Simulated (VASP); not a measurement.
# CaMg5 (R32) in VASP: single point with LDA

Aim: the single point of CaMg5 with LDA.

Program: VASP 6.6.1. These are calculated values, not measurements. Logs are shortened: lines on timing, memory, paths and dates and some standing lists are left out, and cuts for length are marked.

### 1 The structure

Symmetry: R32, No. 155, trigonal system. The conventional cell has a = 5.659 Å, b = 5.659 Å, c = 16.856 Å, α = 90.00°, β = 90.00°, γ = 120.00°. Around Ca (site symmetry 32) lie 12 Mg at 3.27 to 3.39 Å. Mg (site symmetry 2) is surrounded by 10 Mg at 3.22 to 3.40 Å and 2 Ca at 3.39 Å. Mg (site symmetry 3) has 3 Ca at 3.27 Å and 9 Mg at 3.27 to 3.40 Å as nearest neighbours.

The cell comes from a database or a generator and needn't be the stable form of this composition.

### 2 Single point, LDA

INCAR

```
SYSTEM = CaMg5
PREC     = Accurate       ! precision mode
ENCUT    = 520            ! plane-wave cutoff, eV
EDIFF    = 1E-6           ! SCF threshold, eV
ISMEAR   = 0              ! smearing method
SIGMA    = 0.15           ! smearing width, eV
LREAL    = .False.        ! projectors in reciprocal space
LASPH    = .True.         ! aspherical terms in the spheres
NELM     = 100            ! most SCF steps
ALGO     = Normal         ! electronic algorithm
ISIF     = 2              ! what is computed and relaxed
LWAVE    = .False.        ! write WAVECAR
LCHARG   = .True.         ! write CHGCAR
LELF     = .True.         ! ELF
LVHAR    = .True.       
NBANDS   = 19             ! bands
```

KPOINTS

```
Automatic mesh
0
Gamma
  5 5 5
  0 0 0
```

POSCAR

```
CaMg5
1.0
    2.8296840000      1.6337190000      5.6187780000
   -2.8296840000      1.6337190000      5.6187780000
    0.0000000000     -3.2674380000      5.6187780000
Ca Mg
1 5
Direct
    0.5000000000      0.5000000000      0.5000000000
    0.3288240000      0.0000000000      0.6711760000
    0.1658830000      0.1658830000      0.1658830000
    0.6711760000      0.3288240000      0.0000000000
    0.0000000000      0.6711760000      0.3288240000
    0.8341170000      0.8341170000      0.8341170000
```

Potentials or basis: VASP PAW LDA potentials, release 64 (Ca_sv, Mg).

Command:

```
> cat potpaw_LDA.64/Ca_sv/POTCAR potpaw_LDA.64/Mg/POTCAR > POTCAR
> mpirun -np 1 vasp_std > vasp.out
```

OUTCAR:

```text
SYSTEM = CaMg5
   PREC = Accurate
   ENCUT = 520
   EDIFF = 1E-6
   ISMEAR = 0
   LREAL = .False.
   LASPH = .True.
   NELM = 100
   ISIF = 2

 ion  position               nearest neighbor table
   1  0.500  0.500  0.500-   3 3.27   3 3.27   6 3.27   6 3.27   3 3.27   6 3.27   5 3.39   2 3.39
                             4 3.39   4 3.39   2 3.39   5 3.39
   2  0.329  0.000  0.671-   4 3.22   5 3.22   4 3.29   5 3.29   5 3.29   4 3.29   6 3.36   3 3.36
                             1 3.39   1 3.39   6 3.40   3 3.40
   3  0.166  0.166  0.166-   1 3.27   1 3.27   1 3.27   6 3.27   6 3.27   6 3.27   4 3.36   5 3.36
                             2 3.36   5 3.40   4 3.40   2 3.40
   4  0.671  0.329  0.000-   2 3.22   5 3.22   2 3.29   5 3.29   2 3.29   5 3.29   6 3.36   3 3.36
                             1 3.39   1 3.39   3 3.40   6 3.40
   5  0.000  0.671  0.329-   4 3.22   2 3.22   4 3.29   2 3.29   2 3.29   4 3.29   6 3.36   3 3.36
                             1 3.39   1 3.39   3 3.40   6 3.40
   6  0.834  0.834  0.834-   1 3.27   1 3.27   1 3.27   3 3.27   3 3.27   3 3.27   4 3.36   5 3.36
                             2 3.36   2 3.40   4 3.40   5 3.40

  LATTYP: Found a trigonal (rhomboedric) cell.
 ALAT       =     6.4997550357
 COS(alpha) =     0.6209365084

  Lattice vectors:

 A1 = (   2.8296840000,   1.6337190000,   5.6187780000)
 A2 = (  -2.8296840000,   1.6337190000,   5.6187780000)
 A3 = (   0.0000000000,  -3.2674380000,   5.6187780000)

Analysis of symmetry for initial positions (statically):
=====================================================================
 Subroutine PRICEL returns:
 Original cell was already a primitive cell.

 Routine SETGRP: Setting up the symmetry group for a
 trigonal (rhombohedral) supercell.

 Subroutine GETGRP returns: Found  6 space group operations
 (whereof  6 operations were pure point group operations)
 out of a pool of 12 trial point group operations.

The static configuration has the point symmetry D_3 .

Analysis of symmetry for dynamics (positions and initial velocities):
=====================================================================
 Subroutine PRICEL returns:
 Original cell was already a primitive cell.

 Routine SETGRP: Setting up the symmetry group for a
 trigonal (rhombohedral) supercell.

 Subroutine GETGRP returns: Found  6 space group operations
 (whereof  6 operations were pure point group operations)
 out of a pool of 12 trial point group operations.

The dynamic configuration has the point symmetry D_3 .

 Subroutine INISYM returns: Found  6 space group operations
 (whereof  6 operations are pure point group operations),
 and found     1 'primitive' translations

----------------------------------------------------------------------------------------

                                     Primitive cell

  volume of cell :     155.8506

  direct lattice vectors                    reciprocal lattice vectors
     2.829684000  1.633719000  5.618778000     0.176698175  0.102016728  0.059324880
    -2.829684000  1.633719000  5.618778000    -0.176698175  0.102016728  0.059324880
     0.000000000 -3.267438000  5.618778000     0.000000000 -0.204033456  0.059324880

  length of vectors
     6.499755036  6.499755036  6.499755172     0.212483174  0.212483174  0.212483158

  position of ions in fractional coordinates (direct lattice)
     0.500000000  0.500000000  0.500000000
     0.328824000  0.000000000  0.671176000
     0.165883000  0.165883000  0.165883000
     0.671176000  0.328824000  0.000000000
     0.000000000  0.671176000  0.328824000
     0.834117000  0.834117000  0.834117000

  ion indices of the primitive-cell ions
   primitive index   ion index
                 1           1
                 2           2
                 3           3
                 4           4
                 5           5
                 6           6

----------------------------------------------------------------------------------------

 KPOINTS: Automatic mesh

Automatic generation of k-mesh.
 Grid dimensions read from file:
 generate k-points for:    5    5    5

 Generating k-lattice:

  Cartesian coordinates                     Fractional coordinates (reciprocal lattice)
     0.035339635  0.020403346  0.011864976     0.200000000  0.000000000 -0.000000000
    -0.035339635  0.020403346  0.011864976     0.000000000  0.200000000 -0.000000000
     0.000000000 -0.040806691  0.011864976    -0.000000000 -0.000000000  0.200000000

  Length of vectors
     0.042496635  0.042496635  0.042496632

  Shift w.r.t. Gamma in fractional coordinates (k-lattice)
     0.000000000  0.000000000  0.000000000

 Subroutine IBZKPT returns following result:
 ===========================================

 Found     19 irreducible k-points:

 Following reciprocal coordinates:
            Coordinates               Weight
  0.000000  0.000000  0.000000      1.000000
  0.200000  0.000000 -0.000000      6.000000
  0.400000  0.000000  0.000000      6.000000
  0.200000  0.200000 -0.000000      6.000000
  0.400000  0.200000  0.000000     12.000000
 -0.400000  0.200000 -0.000000     12.000000
[... 11 lines left out ...]
  0.400000  0.400000  0.400000      2.000000
 -0.400000  0.400000  0.400000      6.000000
   k-points           NKPTS =     19   k-points in BZ     NKDIM =     19   number of bands    NBANDS=     19
   number of dos      NEDOS =    301   number of ions     NIONS =      6
   total plane-waves  NPLWV = 110592
   dimension x,y,z NGX =    48 NGY =   48 NGZ =   48
   dimension x,y,z NGXF=    96 NGYF=   96 NGZF=   96
   ions per type =               1   5
   NGX,Y,Z   is equivalent  to a cutoff of  12.28, 12.28, 12.28 a.u.
   NGXF,Y,Z  is equivalent  to a cutoff of  24.55, 24.55, 24.55 a.u.
 SYSTEM =  CaMg5
   PREC   = accura    normal or accurate (medium, high low for compatibility)
   ISTART =      0    job   : 0-new  1-cont  2-samecut
   ICHARG =      2    charge: 1-file 2-atom 10-const
   ISPIN  =      1    spin polarized calculation?
   LNONCOLLINEAR =      F non collinear calculations
   LSORBIT =      F    spin-orbit coupling
   LASPH  =      T    aspherical Exc in radial PAW
   ENCUT  =  520.0 eV  38.22 Ry    6.18 a.u.  12.09 12.09 12.09*2*pi/ulx,y,z
   NELM   =    100;   NELMIN=  2; NELMDL= -5     # of ELM steps
   EDIFF  = 0.1E-05   stopping-criterion for ELM
   LREAL  =      F    real-space projection
   EDIFFG = 0.1E-04   stopping-criterion for IOM
   NSW    =      0    number of steps for IOM
   IBRION =     -1    ionic relax: 0-MD 1-quasi-New 2-CG
   NFREE  =      0    steps in history (QN), initial steepest desc. (CG)
   ISIF   =      2    stress and relaxation
   ISYM   =      2    0-nonsym 1-usesym 2-fastsym
   POTIM  = 0.5000    time-step for ionic-motion
   TEBEG  =    0.0;   TEEND  =   0.0 temperature during run
   PSTRESS=    0.0 pullay stress
   NELECT =      20.0000    total number of electrons
   NUPDOWN=      -1.0000    fix difference up-down
   EMIN   =  10.00;   EMAX   =-10.00  energy-range for DOS
   EFERMI =   0.00;   METHOD = LEGACY
   ISMEAR =     0;   SIGMA  =   0.15  broadening in eV -4-tet -1-fermi 0-gaus
   EFERMI_NEDOS =   21; number of points for ismear=-14 and -15
   IALGO  =     38    algorithm
   IMIX   =      4    mixing-type and parameters
     AMIX     =   0.40;   BMIX     =  1.00
     AMIX_MAG =   1.60;   BMIX_MAG =  1.00
  volume/ion in A,a.u.               =      25.98       175.29
  Fermi-wavevector in a.u.,A,eV,Ry     =   0.825750  1.560442  9.277315  0.681863
  Thomas-Fermi vector in A             =   1.937663
   LORBIT       =      0    0 simple, 1 ext, 2 COOP (PROOUT), +10 PAW based schemes
   GGA     = CA    functional components
   LHFCALC =     F    Hartree Fock is set to
   AEXX    =    0.0000 exact exchange contribution
   IVDW    =     0    specifies the selected vdW correction
   LEPSILON=     F    determine dielectric tensor
   LRPA    =     F    only Hartree local field effects (RPA)
 non-spin polarized calculation
 Gauss-broadening in eV      SIGMA  =   0.15
  energy-cutoff  :      520.00
  volume of cell :      155.85
 maximum number of plane-waves:      4227
   NGX = 25   NGY = 25   NGZ = 25

 number of electron      20.0000000 magnetization

 Free energy of the ion-electron system (eV)
  ---------------------------------------------------
  ext. energy  EPLUGINS =         0.00000000
  ---------------------------------------------------
  free energy    TOTEN  =       -11.27914563 eV

  energy without entropy =      -11.23651258  energy(sigma->0) =      -11.25782910

 E-fermi :   2.2559     XC(G=0):  -8.5303

 val. band max:        2.2449677191   @ k =  -0.4000   0.2000   0.2000
 cond. band min:       2.2813186305   @ k =   0.4000   0.2000   0.0000
 fundamental gap:      0.0363509114
 Fermi energy:         2.2558570916

 k-point     1 :       0.0000    0.0000    0.0000
  band No.  band energies     occupation
      1     -38.6648      2.00000
      2     -20.0141      2.00000
      3     -20.0141      2.00000
      4     -19.9912      2.00000
      5      -3.9782      2.00000
      6       0.3503      2.00000
[... 11 lines left out ...]
     18       4.4695      0.00000
     19       5.3708      0.00000

 k-point     2 :       0.2000    0.0000   -0.0000
  band No.  band energies     occupation
      1     -38.6648      2.00000
      2     -20.0150      2.00000
      3     -20.0143      2.00000
      4     -19.9912      2.00000
      5      -3.6987      2.00000
      6       0.0637      2.00000
[... 11 lines left out ...]
     18       5.1785      0.00000
     19       5.8706      0.00000

 k-point     3 :       0.4000    0.0000    0.0000
  band No.  band energies     occupation
      1     -38.6648      2.00000
      2     -20.0164      2.00000
      3     -20.0146      2.00000
      4     -19.9912      2.00000
      5      -2.8804      2.00000
      6      -1.5455      2.00000
[... 324 lines left out ...]
      1     -38.6648      2.00000
      2     -20.0142      2.00000
      3     -20.0142      2.00000
      4     -19.9919      2.00000
      5      -3.2140      2.00000
      6      -2.2286      2.00000
[... 11 lines left out ...]
     18       5.5966      0.00000
     19       5.6650      0.00000

 k-point    19 :      -0.4000    0.4000    0.4000
  band No.  band energies     occupation
      1     -38.6648      2.00000
      2     -20.0151      2.00000
      3     -20.0144      2.00000
      4     -19.9918      2.00000
      5      -2.7306      2.00000
      6      -2.2927      2.00000
[... 11 lines left out ...]
     18       5.8569      0.00000
     19       6.0388      0.00000

------------------------ aborting loop because EDIFF is reached ----------------------------------------

  FORCE on cell =-STRESS in cart. coord.  units (eV):
  Direction    XX          YY          ZZ          XY          YZ          ZX
  --------------------------------------------------------------------------------------
  -------------------------------------------------------------------------------------
  Total       -1.9834308     -1.9834312     -2.7403409      0.0000000      0.0000000      0.0000000
  in kB      -20.3900931    -20.3900976    -28.1712910      0.0000000      0.0000000      0.0000000
  external PRESSURE =     -22.9838272 kB  Pullay stress =       0.0000000 kB

 VOLUME and BASIS-vectors are now :
 -----------------------------------------------------------------------------
  energy-cutoff  :      520.00
  volume of cell :      155.85
      direct lattice vectors                 reciprocal lattice vectors
     2.829684000  1.633719000  5.618778000     0.176698175  0.102016728  0.059324880
    -2.829684000  1.633719000  5.618778000    -0.176698175  0.102016728  0.059324880
     0.000000000 -3.267438000  5.618778000     0.000000000 -0.204033456  0.059324880

 POSITION                                       TOTAL-FORCE (eV/Angst)
 -----------------------------------------------------------------------------------
      0.00000      0.00000      8.42817         0.000000      0.000000     -0.000000
      0.93047     -1.65582      5.61878        -0.015665     -0.027132     -0.000000
      0.00000      0.00000      2.79618         0.000000      0.000000     -0.017705
      0.96875      1.63372      5.61878         0.031329      0.000000     -0.000000
     -1.89922      0.02210      5.61878        -0.015665      0.027132     -0.000000
      0.00000      0.00000     14.06015         0.000000     -0.000000      0.017705
 -----------------------------------------------------------------------------------
    total drift:                                0.000000      0.000000     -0.000000

  FREE ENERGIE OF THE ION-ELECTRON SYSTEM (eV)
  ---------------------------------------------------
  free  energy   TOTEN  =       -11.2791456286 eV

  energy  without entropy=      -11.2365125756  energy(sigma->0) =      -11.25782910
```

Run time: 68 s. Hardware: 1 thread of Intel Xeon Platinum 8259CL at 2.50GHz (Skylake/Cascade Lake), shared host; peak memory 0.28 GiB.

Results:

| Quantity | Value |
| --- | --- |
| Free energy | -11.2791 eV |
| Pressure | -2.3 GPa |
| Largest force | 0.031 eV/Å |
| Band gap on the k mesh | none (metal or under the smearing width) |

Forces in eV/Å, atoms in the order of the input:
```
Ca   0.000  0.000  0.000
Mg  -0.016 -0.027  0.000
Mg   0.000  0.000 -0.018
Mg   0.031  0.000  0.000
Mg  -0.016  0.027  0.000
Mg   0.000  0.000  0.018
```
